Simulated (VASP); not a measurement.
A run of VASP 6.6.1:

The input POSCAR:

```
CdIn3
1.0
    0.0000000000      3.7255419700      3.7255419700
    3.7255419700      0.0000000000      3.7255419700
    3.7255419700      3.7255419700      0.0000000000
Cd In
1 3
Direct
    0.0000000000      0.0000000000      0.0000000000
    0.2500000000      0.2500000000      0.2500000000
    0.7500000000      0.7500000000      0.7500000000
    0.5000000000      0.5000000000      0.5000000000
```

The input INCAR.step1:

```
SYSTEM = CdIn3
ALGO = Normal
EDIFF = 1E-4
ENCUT = 520
GGA = PE
ISMEAR = 0
LASPH = .TRUE.
LCHARG = .FALSE.
LREAL = .FALSE.
LWAVE = .TRUE.
NBANDS = 34
NELM = 80
PREC = Accurate
SIGMA = 0.1
```

File INCAR.step2:

```
SYSTEM = CdIn3
ALGO = Normal
EDIFF = 1E-6
ENCUT = 520
ISIF = 2
ISMEAR = 0
ISTART = 1
LASPH = .TRUE.
LCHARG = .FALSE.
LMIXTAU = .TRUE.
LREAL = .FALSE.
LWAVE = .FALSE.
METAGGA = R2SCAN
NBANDS = 34
NELM = 80
PREC = Accurate
SIGMA = 0.1
```

The input KPOINTS:

```
k-points
0
G
  6 2 3
  0 0 0
```

Potentials or basis: VASP PAW PBE potentials, release 64 (Cd, In_d).

Launch:

```console
$ cat potpaw_PBE.64/Cd/POTCAR potpaw_PBE.64/In_d/POTCAR > POTCAR
$ cp INCAR.step1 INCAR
$ mpirun -np 1 vasp_std > vasp.out
$ cp INCAR.step2 INCAR
$ mpirun -np 1 vasp_std > vasp.out
```

Hardware: 1 thread of AMD EPYC 9R45 96-Core Processor (Zen 5) (shared host).

Problem. How long does it take, and how much memory?

Solution. Run time: 2 min on 1 thread of AMD EPYC 9R45 96-Core Processor (Zen 5), on a shared host, peak memory 0.24 GiB. Counts: scf iterations 11, k points 14.
